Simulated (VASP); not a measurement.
# KNiF3 (Pm-3m) in VASP: single point with r2SCAN+U

Aim: the single point of KNiF3 with r2SCAN+U.

Everything below comes from runs of VASP 6.6.1. Logs are shortened: lines on timing, memory, paths and dates and some standing lists are left out, and cuts for length are marked.

### Step 1. The crystal as given

The structure is cubic, space group Pm-3m (No. 221). Conventional cell: a = 4.000 Å, b = 4.000 Å, c = 4.000 Å, α = 90.00°, β = 90.00°, γ = 90.00°. K (site symmetry m-3m) has 12 F at 2.83 Å as nearest neighbours. Around Ni (site symmetry m-3m) lie 6 F at 2.00 Å. F (site symmetry 4/mmm) is surrounded by 2 Ni at 2.00 Å.

### Step 2. Single point, r2SCAN+U, collinear spin, typed start

Contents of POSCAR:

```
KNiF3
1.0
    4.0000000000      0.0000000000      0.0000000000
    0.0000000000      4.0000000000      0.0000000000
    0.0000000000      0.0000000000      4.0000000000
K Ni F
1 1 3
Direct
    0.0000000000      0.0000000000      0.0000000000
    0.5000000000      0.5000000000      0.5000000000
    0.5000000000      0.5000000000      0.0000000000
    0.0000000000      0.5000000000      0.5000000000
    0.5000000000      0.0000000000      0.5000000000
```

Contents of INCAR.step1:

```
  PREC = Accurate
  ENCUT = 520
  ISMEAR = 0
  SIGMA = 0.05
  LREAL = False
  LASPH = True
  NELM = 150
  ISPIN = 2
  MAGMOM = 0 2 0 0 0
  LMAXMIX = 4
  LDAU = True
  LDAUTYPE = 2
  LDAUL = -1 2 -1
  LDAUU = 0 2 0
  LDAUJ = 0 0 0
  NBANDS = 32
  GGA = PE
  ALGO = Normal
  EDIFF = 1E-4
  LWAVE = True
  LCHARG = False
```

Contents of INCAR.step2:

```
  PREC = Accurate
  ENCUT = 520
  EDIFF = 1E-6
  ISMEAR = 0
  SIGMA = 0.05
  LREAL = False
  LASPH = True
  NELM = 150
  ALGO = Normal
  ISIF = 2
  LWAVE = False
  LCHARG = False
  ISPIN = 2
  MAGMOM = 0 2 0 0 0
  LORBIT = 11
  LMAXMIX = 4
  LDAU = True
  LDAUTYPE = 2
  LDAUL = -1 2 -1
  LDAUU = 0 2 0
  LDAUJ = 0 0 0
  LDAUPRINT = 1
  METAGGA = R2SCAN
  LMIXTAU = True
  NBANDS = 32
  ISTART = 1
```

Contents of KPOINTS:

```
Automatic mesh
0
Gamma
  5 5 5
```

Potentials or basis: VASP PAW PBE potentials, release 64 (K_sv, Ni, F).

On the command line:

```sh
cat potpaw_PBE.64/K_sv/POTCAR potpaw_PBE.64/Ni/POTCAR potpaw_PBE.64/F/POTCAR > POTCAR
cp INCAR.step1 INCAR
mpirun -np 1 vasp_std > vasp.out
cp INCAR.step2 INCAR
mpirun -np 1 vasp_std > vasp.out
```

OUTCAR:

```text
PREC = Accurate
   ENCUT = 520
   EDIFF = 1E-6
   ISMEAR = 0
   LREAL = False
   LASPH = True
   NELM = 150
   ISIF = 2
   ISPIN = 2
   LORBIT = 11
   METAGGA = R2SCAN
   ISTART = 1

 ion  position               nearest neighbor table
   1  0.000  0.000  0.000-   3 2.83   4 2.83   5 2.83   4 2.83   5 2.83   3 2.83   4 2.83   4 2.83
                             3 2.83   5 2.83   5 2.83   3 2.83
   2  0.500  0.500  0.500-   3 2.00   4 2.00   5 2.00   3 2.00   5 2.00   4 2.00
   3  0.500  0.500  0.000-   2 2.00   2 2.00   1 2.83   1 2.83   1 2.83   1 2.83
   4  0.000  0.500  0.500-   2 2.00   2 2.00   1 2.83   1 2.83   1 2.83   1 2.83
   5  0.500  0.000  0.500-   2 2.00   2 2.00   1 2.83   1 2.83   1 2.83   1 2.83

  LATTYP: Found a simple cubic cell.
 ALAT       =     4.0000000000

  Lattice vectors:

 A1 = (   4.0000000000,   0.0000000000,   0.0000000000)
 A2 = (   0.0000000000,   4.0000000000,   0.0000000000)
 A3 = (   0.0000000000,   0.0000000000,   4.0000000000)

Analysis of symmetry for initial positions (statically):
=====================================================================
 Subroutine PRICEL returns:
 Original cell was already a primitive cell.

 Routine SETGRP: Setting up the symmetry group for a
 simple cubic supercell.

 Subroutine GETGRP returns: Found 48 space group operations
 (whereof 48 operations were pure point group operations)
 out of a pool of 48 trial point group operations.

The static configuration has the point symmetry O_h .

Analysis of symmetry for dynamics (positions and initial velocities):
=====================================================================
 Subroutine PRICEL returns:
 Original cell was already a primitive cell.

 Routine SETGRP: Setting up the symmetry group for a
 simple cubic supercell.

 Subroutine GETGRP returns: Found 48 space group operations
 (whereof 48 operations were pure point group operations)
 out of a pool of 48 trial point group operations.

The dynamic configuration has the point symmetry O_h .

Analysis of structural, dynamic, and magnetic symmetry:
=====================================================================
 Subroutine PRICEL returns:
 Original cell was already a primitive cell.

[... 170 lines left out ...]
  o =  0.9779  v =  0.0000  0.6648  0.0000 -0.7470 -0.0000  0.0000  0.0000  0.0000  0.0000  0.0000      0.0000  0.0000  0.0000  0.0000  0.0000  0.0000  0.0000  0.0000  0.0000  0.0000
  o =  1.0246  v =  0.0000  0.0000 -0.0009  0.0000  1.0000  0.0000  0.0000  0.0000  0.0000  0.0000      0.0000  0.0000  0.0000  0.0000  0.0000  0.0000  0.0000  0.0000  0.0000  0.0000
  o =  1.0246  v =  0.0000 -0.0000  1.0000  0.0000  0.0009  0.0000  0.0000  0.0000  0.0000  0.0000      0.0000  0.0000  0.0000  0.0000  0.0000  0.0000  0.0000  0.0000  0.0000  0.0000

 number of electron      39.9999940 magnetization       1.9999981

 Free energy of the ion-electron system (eV)
  ---------------------------------------------------
  ext. energy  EPLUGINS =         0.00000000
  ---------------------------------------------------
  free energy    TOTEN  =       -40.00599313 eV

  energy without entropy =      -40.00599313  energy(sigma->0) =      -40.00599313

 E-fermi :   0.3773     XC(G=0): -10.6512

 val. band max:        0.1577111493   @ k =   0.4000   0.4000   0.0000
 cond. band min:       4.0833468439   @ k =   0.0000   0.0000   0.0000
 fundamental gap:      3.9256356946
 Fermi energy:         0.3772812431

 spin component 1

 k-point     1 :       0.0000    0.0000    0.0000
  band No.  band energies     occupation
      1     -28.0682      1.00000
      2     -22.9847      1.00000
      3     -22.4177      1.00000
      4     -22.4177      1.00000
      5     -10.7936      1.00000
      6     -10.7936      1.00000
[... 339 lines left out ...]
     31      15.2019      0.00000
     32      16.6446      0.00000
 Fermi energy:         0.3772812431

 spin component 2

 k-point     1 :       0.0000    0.0000    0.0000
  band No.  band energies     occupation
      1     -28.0683      1.00000
      2     -22.8551      1.00000
      3     -22.2306      1.00000
      4     -22.2306      1.00000
      5     -10.7933      1.00000
      6     -10.7933      1.00000
[... 339 lines left out ...]
     31      15.2592      0.00000
     32      16.8306      0.00000

------------------------ aborting loop because EDIFF is reached ----------------------------------------

  FORCE on cell =-STRESS in cart. coord.  units (eV):
  Direction    XX          YY          ZZ          XY          YZ          ZX
  --------------------------------------------------------------------------------------
  -------------------------------------------------------------------------------------
  Total        0.0175682      0.0175682      0.0175682     -0.0000000     -0.0000000      0.0000000
  in kB        0.4398038      0.4398038      0.4398038     -0.0000000     -0.0000000      0.0000000
  external PRESSURE =       0.4398038 kB  Pullay stress =       0.0000000 kB

 VOLUME and BASIS-vectors are now :
 -----------------------------------------------------------------------------
  energy-cutoff  :      520.00
  volume of cell :       64.00
      direct lattice vectors                 reciprocal lattice vectors
     4.000000000  0.000000000  0.000000000     0.250000000  0.000000000  0.000000000
     0.000000000  4.000000000  0.000000000     0.000000000  0.250000000  0.000000000
     0.000000000  0.000000000  4.000000000     0.000000000  0.000000000  0.250000000

 POSITION                                       TOTAL-FORCE (eV/Angst)
 -----------------------------------------------------------------------------------
      0.00000      0.00000      0.00000         0.000000      0.000000      0.000000
      2.00000      2.00000      2.00000         0.000000      0.000000      0.000000
      2.00000      2.00000      0.00000         0.000000      0.000000      0.000000
      0.00000      2.00000      2.00000         0.000000      0.000000      0.000000
      2.00000      0.00000      2.00000         0.000000      0.000000      0.000000
 -----------------------------------------------------------------------------------
    total drift:                                0.000000      0.000000     -0.000000

  FREE ENERGIE OF THE ION-ELECTRON SYSTEM (eV)
  ---------------------------------------------------
  free  energy   TOTEN  =       -40.0059931266 eV

  energy  without entropy=      -40.0059931266  energy(sigma->0) =      -40.00599313

 total charge

# of ion       s       p       d       tot
------------------------------------------
    1        1.957   5.685   0.023   7.665
    2        0.289   0.388   8.124   8.801
    3        1.735   4.404   0.000   6.139
    4        1.735   4.404   0.000   6.139
    5        1.735   4.404   0.000   6.139
--------------------------------------------------
tot          7.450  19.285   8.148  34.883

 magnetization (x)

# of ion       s       p       d       tot
------------------------------------------
    1       -0.000  -0.000  -0.000  -0.001
    2        0.013   0.013   1.818   1.845
    3        0.005   0.046   0.000   0.051
    4        0.005   0.046   0.000   0.051
    5        0.005   0.046   0.000   0.051
--------------------------------------------------
tot          0.028   0.152   1.818   1.998
```

OUTCAR.step1:

```text
PREC = Accurate
   ENCUT = 520
   ISMEAR = 0
   LREAL = False
   LASPH = True
[... 941 lines left out ...]
      2.00000      2.00000      2.00000         0.000000      0.000000      0.000000
      2.00000      2.00000      0.00000         0.000000      0.000000      0.000000
      0.00000      2.00000      2.00000         0.000000      0.000000      0.000000
      2.00000      0.00000      2.00000         0.000000      0.000000      0.000000
 -----------------------------------------------------------------------------------
    total drift:                                0.000000      0.000000     -0.000000

  FREE ENERGIE OF THE ION-ELECTRON SYSTEM (eV)
  ---------------------------------------------------
  free  energy   TOTEN  =       -22.3933174059 eV

  energy  without entropy=      -22.3933174059  energy(sigma->0) =      -22.39331741
```

OSZICAR.step1:

```text
N       E                     dE             d eps       ncg     rms          rms(c)
DAV:   1     0.390265100304E+03    0.39027E+03   -0.20477E+04  1280   0.141E+03
DAV:   2     0.107720940065E+02   -0.37949E+03   -0.35466E+03  1352   0.381E+02
DAV:   3    -0.237091660450E+02   -0.34481E+02   -0.33928E+02  1552   0.121E+02
DAV:   4    -0.245405046831E+02   -0.83134E+00   -0.82872E+00  1840   0.174E+01
DAV:   5    -0.245510796200E+02   -0.10575E-01   -0.10573E-01  1600   0.183E+00    0.164E+01
DAV:   6    -0.220332661117E+02    0.25178E+01   -0.14931E+01  1672   0.422E+01    0.164E+01
DAV:   7    -0.223436963491E+02   -0.31043E+00   -0.16790E+00  1656   0.159E+01    0.859E+00
DAV:   8    -0.223344585643E+02    0.92378E-02   -0.22088E-01  1552   0.609E+00    0.529E+00
DAV:   9    -0.223929436542E+02   -0.58485E-01   -0.37271E-02  1744   0.312E+00    0.629E-01
DAV:  10    -0.223924920527E+02    0.45160E-03   -0.14498E-02  1888   0.163E+00    0.149E-01
DAV:  11    -0.223931252277E+02   -0.63318E-03   -0.32557E-03  1448   0.348E-01    0.895E-02
DAV:  12    -0.223932767747E+02   -0.15155E-03   -0.90849E-05  1128   0.941E-02    0.498E-02
DAV:  13    -0.223933174059E+02   -0.40631E-04   -0.40010E-05  1048   0.594E-02
   1 F= -.22393317E+02 E0= -.22393317E+02  d E =-.626711E-14  mag=     2.0000
```

It took 68 s on 1 thread of Intel Xeon 6975P-C (Granite Rapids), shared host; peak memory 0.21 GiB.

Results:

```yaml
Free_energy: -40.0060 eV
Pressure: 0.0 GPa
Band_gap_on_the_k_mesh: 3.93 eV, indirect (least direct gap 4.16 eV)
Net_moment: 2.00 μB per cell
Site_moments: K -0.00; Ni +1.84; F +0.05 μB
Valence_electrons_inside_the_program's_atomic_spheres: K 7.67; Ni 8.80; F 6.14
```

Levels at points of the mesh, in eV from the valence-band top:
Spin up:
| k point | band 19 | band 20 | band 21 | band 22 | band 23 | band 24 |
| --- | --- | --- | --- | --- | --- | --- |
| (0.00, 0.00, 0.00) | -2.12 | -2.12 | -2.12 | 5.60 | 9.22 | 9.22 |
Spin down:
| k point | band 17 | band 18 | band 19 | band 20 | band 21 | band 22 |
| --- | --- | --- | --- | --- | --- | --- |
| (0.00, 0.00, 0.00) | -1.15 | -1.15 | -1.15 | 3.93 | 3.93 | 5.84 |

Eigenvalues of the final occupation matrices:
| site | spin | trace | eigenvalues |
| --- | --- | --- | --- |
| site 2 d | 1 | 4.98 | 0.98 0.98 0.98 1.02 1.02 |
| site 2 d | 2 | 3.16 | 0.12 0.12 0.98 0.98 0.98 |

Caveat: the PAW data sets were made with another functional, which shifts forces and pressure a little; an odd mesh through Γ misses points on the zone boundary, where band edges often lie; a cell with one magnetic atom can't hold antiferromagnetic order, which such compounds often take.
